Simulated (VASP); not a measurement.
# ZrIn3 (I4/mmm) in VASP: a series of runs

The runs below take ZrIn3 through single point, with PBE.

Everything below comes from runs of VASP 6.6.1. Logs are shortened: lines on timing, memory, paths and dates and some standing lists are left out, and cuts for length are marked.

### 1 The crystal as given

The structure is tetragonal, space group I4/mmm (No. 139). Conventional cell: a = 4.263 Å, b = 4.263 Å, c = 9.870 Å, α = 90.00°, β = 90.00°, γ = 90.00°. In (site symmetry 4/mmm) is surrounded by 4 Zr at 3.01 Å and 8 In at 3.26 Å. In (site symmetry -4m2) has 8 In at 3.01 to 3.26 Å and 4 Zr at 3.26 Å as nearest neighbours. Around Zr (site symmetry 4/mmm) lie 12 In at 3.01 to 3.26 Å.

The cell comes from a database or a generator and needn't be the stable form of this composition.

### 2 Single point, PBE

INCAR

```
SYSTEM = ZrIn3
PREC = Accurate
ENCUT = 600
EDIFF = 1E-6
ISMEAR = 0
SIGMA = 0.2
LREAL = .False.
LASPH = .True.
NELM = 100
ALGO = Normal
ISIF = 2
LWAVE = .False.
LCHARG = .False.
GGA = PE
ADDGRID = .False.
```

KPOINTS

```
regular mesh
0
Gamma
  8 8 8
  0 0 0
```

POSCAR

```
ZrIn3
1.0
   -2.1315156524      2.1315156524      4.9351089077
    2.1315156524     -2.1315156524      4.9351089077
    2.1315156524      2.1315156524     -4.9351089077
In Zr
3 1
Direct
    0.5000000000      0.5000000000      0.0000000000
    0.7500000000      0.2500000000      0.5000000000
    0.2500000000      0.7500000000      0.5000000000
    0.0000000000      0.0000000000      0.0000000000
```

Potentials or basis: VASP PAW PBE potentials, release 64 (In, Zr_sv).

Started as:

```console
cat potpaw_PBE.64/In/POTCAR potpaw_PBE.64/Zr_sv/POTCAR > POTCAR
mpirun -np 1 vasp_std > vasp.out
```

OUTCAR:

```text
SYSTEM = ZrIn3
   PREC = Accurate
   ENCUT = 600
   EDIFF = 1E-6
   ISMEAR = 0
   LREAL = .False.
   LASPH = .True.
   NELM = 100
   ISIF = 2
   GGA = PE

 Found     59 irreducible k-points:

 Following reciprocal coordinates:
            Coordinates               Weight
  0.000000  0.000000  0.000000      1.000000
  0.125000  0.000000  0.000000      8.000000
  0.250000  0.000000  0.000000      8.000000
  0.375000  0.000000 -0.000000      8.000000
  0.500000  0.000000  0.000000      4.000000
  0.125000  0.125000  0.000000      8.000000
   k-points           NKPTS =     59   k-points in BZ     NKDIM =     59   number of bands    NBANDS=     14
   number of dos      NEDOS =    301   number of ions     NIONS =      4
   total plane-waves  NPLWV = 110592
   dimension x,y,z NGX =    48 NGY =   48 NGZ =   48
   dimension x,y,z NGXF=    96 NGYF=   96 NGZF=   96
   ions per type =               3   1
   NGX,Y,Z   is equivalent  to a cutoff of  13.80, 13.80, 13.80 a.u.
   NGXF,Y,Z  is equivalent  to a cutoff of  27.60, 27.60, 27.60 a.u.
 SYSTEM =  ZrIn3
   PREC   = accura    normal or accurate (medium, high low for compatibility)
   ISTART =      0    job   : 0-new  1-cont  2-samecut
   ICHARG =      2    charge: 1-file 2-atom 10-const
   ISPIN  =      1    spin polarized calculation?
   LNONCOLLINEAR =      F non collinear calculations
   LSORBIT =      F    spin-orbit coupling
   LASPH  =      T    aspherical Exc in radial PAW
   ENCUT  =  600.0 eV  44.10 Ry    6.64 a.u.  11.55 11.55 11.55*2*pi/ulx,y,z
   NELM   =    100;   NELMIN=  2; NELMDL= -5     # of ELM steps
   EDIFF  = 0.1E-05   stopping-criterion for ELM
   LREAL  =      F    real-space projection
   EDIFFG = 0.1E-04   stopping-criterion for IOM
   NSW    =      0    number of steps for IOM
   IBRION =     -1    ionic relax: 0-MD 1-quasi-New 2-CG
   NFREE  =      0    steps in history (QN), initial steepest desc. (CG)
   ISIF   =      2    stress and relaxation
   ISYM   =      2    0-nonsym 1-usesym 2-fastsym
   POTIM  = 0.5000    time-step for ionic-motion
   TEBEG  =    0.0;   TEEND  =   0.0 temperature during run
   PSTRESS=    0.0 pullay stress
   NELECT =      21.0000    total number of electrons
   NUPDOWN=      -1.0000    fix difference up-down
   EMIN   =  10.00;   EMAX   =-10.00  energy-range for DOS
   EFERMI =   0.00;   METHOD = LEGACY
   ISMEAR =     0;   SIGMA  =   0.20  broadening in eV -4-tet -1-fermi 0-gaus
   EFERMI_NEDOS =   21; number of points for ismear=-14 and -15
   IALGO  =     38    algorithm
   IMIX   =      4    mixing-type and parameters
     AMIX     =   0.40;   BMIX     =  1.00
     AMIX_MAG =   1.60;   BMIX_MAG =  1.00
  volume/ion in A,a.u.               =      22.42       151.31
  Fermi-wavevector in a.u.,A,eV,Ry     =   1.009028  1.906787 13.852609  1.018138
  Thomas-Fermi vector in A             =   2.141931
   LORBIT       =      0    0 simple, 1 ext, 2 COOP (PROOUT), +10 PAW based schemes
   GGA     = PE    functional components
   LHFCALC =     F    Hartree Fock is set to
   AEXX    =    0.0000 exact exchange contribution
   IVDW    =     0    specifies the selected vdW correction
   LEPSILON=     F    determine dielectric tensor
   LRPA    =     F    only Hartree local field effects (RPA)
 non-spin polarized calculation
 Gauss-broadening in eV      SIGMA  =   0.20
  energy-cutoff  :      600.00
  volume of cell :       89.69
 maximum number of plane-waves:      3016
 NGX is ok and might be reduce to    48
   NGX = 23   NGY = 23   NGZ = 23

 number of electron      21.0000000 magnetization

 Free energy of the ion-electron system (eV)
  ---------------------------------------------------
  ext. energy  EPLUGINS =         0.00000000
  ---------------------------------------------------
  free energy    TOTEN  =       -17.07318612 eV

  energy without entropy =      -17.04255954  energy(sigma->0) =      -17.05787283

 E-fermi :   7.0000     XC(G=0): -10.6530

 val. band max:        6.9989226636   @ k =   0.1250   0.1250   0.0000
 cond. band min:       7.0212838369   @ k =  -0.3750   0.5000   0.2500
 fundamental gap:      0.0223611733
 Fermi energy:         6.9999832019

 k-point     1 :       0.0000    0.0000    0.0000
  band No.  band energies     occupation
      1     -42.0529      2.00000
      2     -20.1229      2.00000
      3     -20.1229      2.00000
      4     -20.0508      2.00000
      5      -2.6213      2.00000
      6       3.3302      2.00000
      7       4.4386      2.00000
      8       5.8240      2.00000
      9       5.8240      2.00000
     10       5.8705      2.00000
     11       7.0916      0.51732
     12       8.4242      0.00000
     13       8.9663      0.00000
     14       8.9663      0.00000

 k-point     2 :       0.1250    0.0000    0.0000
  band No.  band energies     occupation
      1     -42.0528      2.00000
      2     -20.1274      2.00000
      3     -20.1203      2.00000
      4     -20.0503      2.00000
      5      -2.4474      2.00000
      6       3.0999      2.00000
      7       4.4774      2.00000
      8       5.0975      2.00000
      9       5.7515      2.00000
     10       5.9544      2.00000
     11       7.5799      0.00004
     12       8.0300      0.00000
     13       8.5584      0.00000
     14       9.7330      0.00000
[... 37 lines left out ...]
      1     -42.0522      2.00000
      2     -20.1540      2.00000
      3     -20.1053      2.00000
      4     -20.0475      2.00000
      5      -0.1212      2.00000
      6       0.1566      2.00000
      7       3.5412      2.00000
      8       3.6024      2.00000
      9       5.8329      2.00000
     10       6.6466      1.98755
     11       7.5334      0.00016
     12       8.7393      0.00000
     13       9.5039      0.00000
     14       9.6265      0.00000

 k-point     6 :       0.1250    0.1250    0.0000
  band No.  band energies     occupation
      1     -42.0526      2.00000
      2     -20.1274      2.00000
      3     -20.1233      2.00000
      4     -20.0502      2.00000
      5      -2.2221      2.00000
      6       2.6234      2.00000
      7       4.3801      2.00000
      8       5.1782      2.00000
      9       5.6928      2.00000
     10       5.8087      2.00000
     11       6.9989      1.00598
     12       8.7151      0.00000
     13       9.1184      0.00000
     14       9.2309      0.00000

 [... further k-points ...]

------------------------ aborting loop because EDIFF is reached ----------------------------------------

  FORCE on cell =-STRESS in cart. coord.  units (eV):
  Direction    XX          YY          ZZ          XY          YZ          ZX
  --------------------------------------------------------------------------------------
  -------------------------------------------------------------------------------------
  Total        1.1727714      1.1727714      1.0405692      0.0000000     -0.0000000     -0.0000000
  in kB       20.9502962     20.9502962     18.5886461      0.0000000     -0.0000000     -0.0000000
  external PRESSURE =      20.1630795 kB  Pullay stress =       0.0000000 kB

 VOLUME and BASIS-vectors are now :
 -----------------------------------------------------------------------------
  energy-cutoff  :      600.00
  volume of cell :       89.69
      direct lattice vectors                 reciprocal lattice vectors
    -2.131515652  2.131515652  4.935108908     0.000000000  0.234574867  0.101314887
     2.131515652 -2.131515652  4.935108908     0.234574867  0.000000000  0.101314887
     2.131515652  2.131515652 -4.935108908     0.234574867  0.234574867  0.000000000

 POSITION                                       TOTAL-FORCE (eV/Angst)
 -----------------------------------------------------------------------------------
      0.00000      0.00000      4.93511        -0.000000      0.000000      0.000000
      0.00000      2.13152      2.46755        -0.000000     -0.000000      0.000000
      2.13152      0.00000      2.46755         0.000000     -0.000000     -0.000000
      0.00000      0.00000      0.00000        -0.000000      0.000000      0.000000
 -----------------------------------------------------------------------------------
    total drift:                                0.000000     -0.000000     -0.000000

  FREE ENERGIE OF THE ION-ELECTRON SYSTEM (eV)
  ---------------------------------------------------
  free  energy   TOTEN  =       -17.0731861157 eV

  energy  without entropy=      -17.0425595435  energy(sigma->0) =      -17.05787283
```

OSZICAR:

```text
N       E                     dE             d eps       ncg     rms          rms(c)
DAV:   1     0.148828189322E+03    0.14883E+03   -0.96311E+03  1652   0.142E+03
DAV:   2    -0.824396769691E+01   -0.15707E+03   -0.15496E+03  2030   0.293E+02
DAV:   3    -0.174226175147E+02   -0.91786E+01   -0.89548E+01  2848   0.621E+01
DAV:   4    -0.178259298911E+02   -0.40331E+00   -0.40289E+00  2420   0.109E+01
DAV:   5    -0.178319028740E+02   -0.59730E-02   -0.59726E-02  2540   0.129E+00    0.112E+01
DAV:   6    -0.172029098446E+02    0.62899E+00   -0.30108E+00  2120   0.941E+00    0.484E+00
DAV:   7    -0.171107825755E+02    0.92127E-01   -0.17333E-01  2102   0.242E+00    0.230E+00
DAV:   8    -0.170741370434E+02    0.36646E-01   -0.45139E-02  2014   0.140E+00    0.391E-01
DAV:   9    -0.170734086652E+02    0.72838E-03   -0.54231E-03  2482   0.433E-01    0.188E-01
DAV:  10    -0.170731910128E+02    0.21765E-03   -0.10918E-03  2188   0.222E-01    0.745E-02
DAV:  11    -0.170731864392E+02    0.45736E-05   -0.65994E-05  2038   0.557E-02    0.237E-02
DAV:  12    -0.170731861157E+02    0.32347E-06   -0.94691E-06  2396   0.215E-02
   1 F= -.17073186E+02 E0= -.17057873E+02  d E =-.306266E-01
```

stdout:

```text
POSCAR found type information on POSCAR InZr
 POSCAR found :  2 types and       4 ions
 scaLAPACK will be used
 LDA part: xc-table for (Slater+PW92), standard interpolation
 POSCAR, INCAR and KPOINTS ok, starting setup
 FFT: planning ... GRIDC
 FFT: planning ... GRID_SOFT
 FFT: planning ... GRID
 WAVECAR not read
 entering main loop
```

It took 93 s on 1 thread of Intel Xeon Platinum 8488C (Sapphire Rapids), shared host; peak memory 0.38 GiB.

The run converged, but some of its settings lie outside the range that counts as converged, so its numbers aren't taken as properties of the crystal.

What came out:

* Free energy: -17.0732 eV
* Pressure: 2.0 GPa
* Band gap on the k mesh: none (metal or under the smearing width)

### 3 Single point, PBE

INCAR, as its differences from that of step 2:

```diff
@@ -2,3 +2,3 @@
 PREC = Accurate
-ENCUT = 600
+ENCUT = 500
 EDIFF = 1E-6
```

KPOINTS

```
regular mesh
0
Gamma
  9 9 9
  0 0 0
```

POSCAR is that of step 2.

Potentials or basis: VASP PAW PBE potentials, release 64 (In, Zr_sv).

Started as:

```console
cat potpaw_PBE.64/In/POTCAR potpaw_PBE.64/Zr_sv/POTCAR > POTCAR
mpirun -np 1 vasp_std > vasp.out
```

It took 80 s on 1 thread of Intel Xeon Platinum 8488C (Sapphire Rapids), shared host; peak memory 0.33 GiB.

These settings aren't checked as converged: the numbers below hold their error.

What came out:

| Item | Value |
| --- | --- |
| Free energy | -17.0751 eV |
| Pressure | 2.0 GPa |
| Band gap on the k mesh | none (metal or under the smearing width) |

### 4 Single point, PBE

INCAR

```
ADDGRID = False
ALGO = Normal
EDIFF = 1E-8
ENCUT = 900
GGA = PE
ISIF = 2
ISMEAR = 1
LASPH = True
LCHARG = False
LREAL = False
LWAVE = False
NELM = 100
PREC = Accurate
SIGMA = 0.1
```

KPOINTS

```
k-points
0
Gamma
  14 14 14
```

POSCAR is that of step 3.

Started as:

```console
cat potpaw_PBE.64/In/POTCAR potpaw_PBE.64/Zr_sv/POTCAR > POTCAR
mpirun -np 1 vasp_std > vasp.out
```

Run time: 13 min. Hardware: 1 thread of Intel Xeon 6975P-C (Granite Rapids), shared host; peak memory 1.1 GiB.

The run converged. Its results:

| Item | Value |
| --- | --- |
| Free energy | -17.0615 eV |
| Pressure | 2.0 GPa |
| Band gap on the k mesh | none (metal or under the smearing width) |

Stress tensor (GPa, compression positive):
```
1.92 0.00 0.00
0.00 1.92 0.00
0.00 0.00 2.09
```

Levels at points of the mesh, in eV from the Fermi level:
| k point | band 8 | band 9 | band 10 | band 11 | band 12 | band 13 | band 14 |
| --- | --- | --- | --- | --- | --- | --- | --- |
| (0.00, 0.00, 0.00) | -1.17 | -1.17 | -1.13 | 0.09 | 1.43 | 1.97 | 1.97 |
| (0.50, 0.00, 0.00) | -3.39 | -1.16 | -0.35 | 0.54 | 1.74 | 2.51 | 2.63 |
| (0.50, 0.50, 0.00) | -3.34 | -2.32 | -2.27 | -1.04 | 2.09 | 2.11 | 2.24 |
| (0.50, 0.50, 0.50) | -0.94 | -0.94 | -0.17 | 1.05 | 1.05 | 1.41 | 3.01 |

### 5 Single point, PBE

INCAR

```
ADDGRID = False
ALGO = Normal
EDIFF = 1E-6
ENCUT = 200
GGA = PE
ISIF = 2
ISMEAR = 1
LASPH = True
LCHARG = False
LREAL = False
LWAVE = False
NELM = 100
PREC = Accurate
SIGMA = 0.2
```

KPOINTS

```
k-points
0
Gamma
  4 4 4
```

POSCAR is that of step 4.

Started as:

```console
cat potpaw_PBE.64/In/POTCAR potpaw_PBE.64/Zr_sv/POTCAR > POTCAR
mpirun -np 1 vasp_std > vasp.out
```

Wall time 6.2 s (1 thread of Intel Xeon 6975P-C (Granite Rapids), shared host); peak memory 0.15 GiB.

The run converged, but a check on its numbers failed (symmetry, net force, bounds or a known fault of this set-up), so they aren't taken as properties of the crystal.

Caveat: the k mesh is coarse (spacing up to 0.52 Å⁻¹), so the values aren't converged; the cutoff lies under the usual one of these potentials, so the numbers hold a large basis-set error.

[end of part 1 of 2]
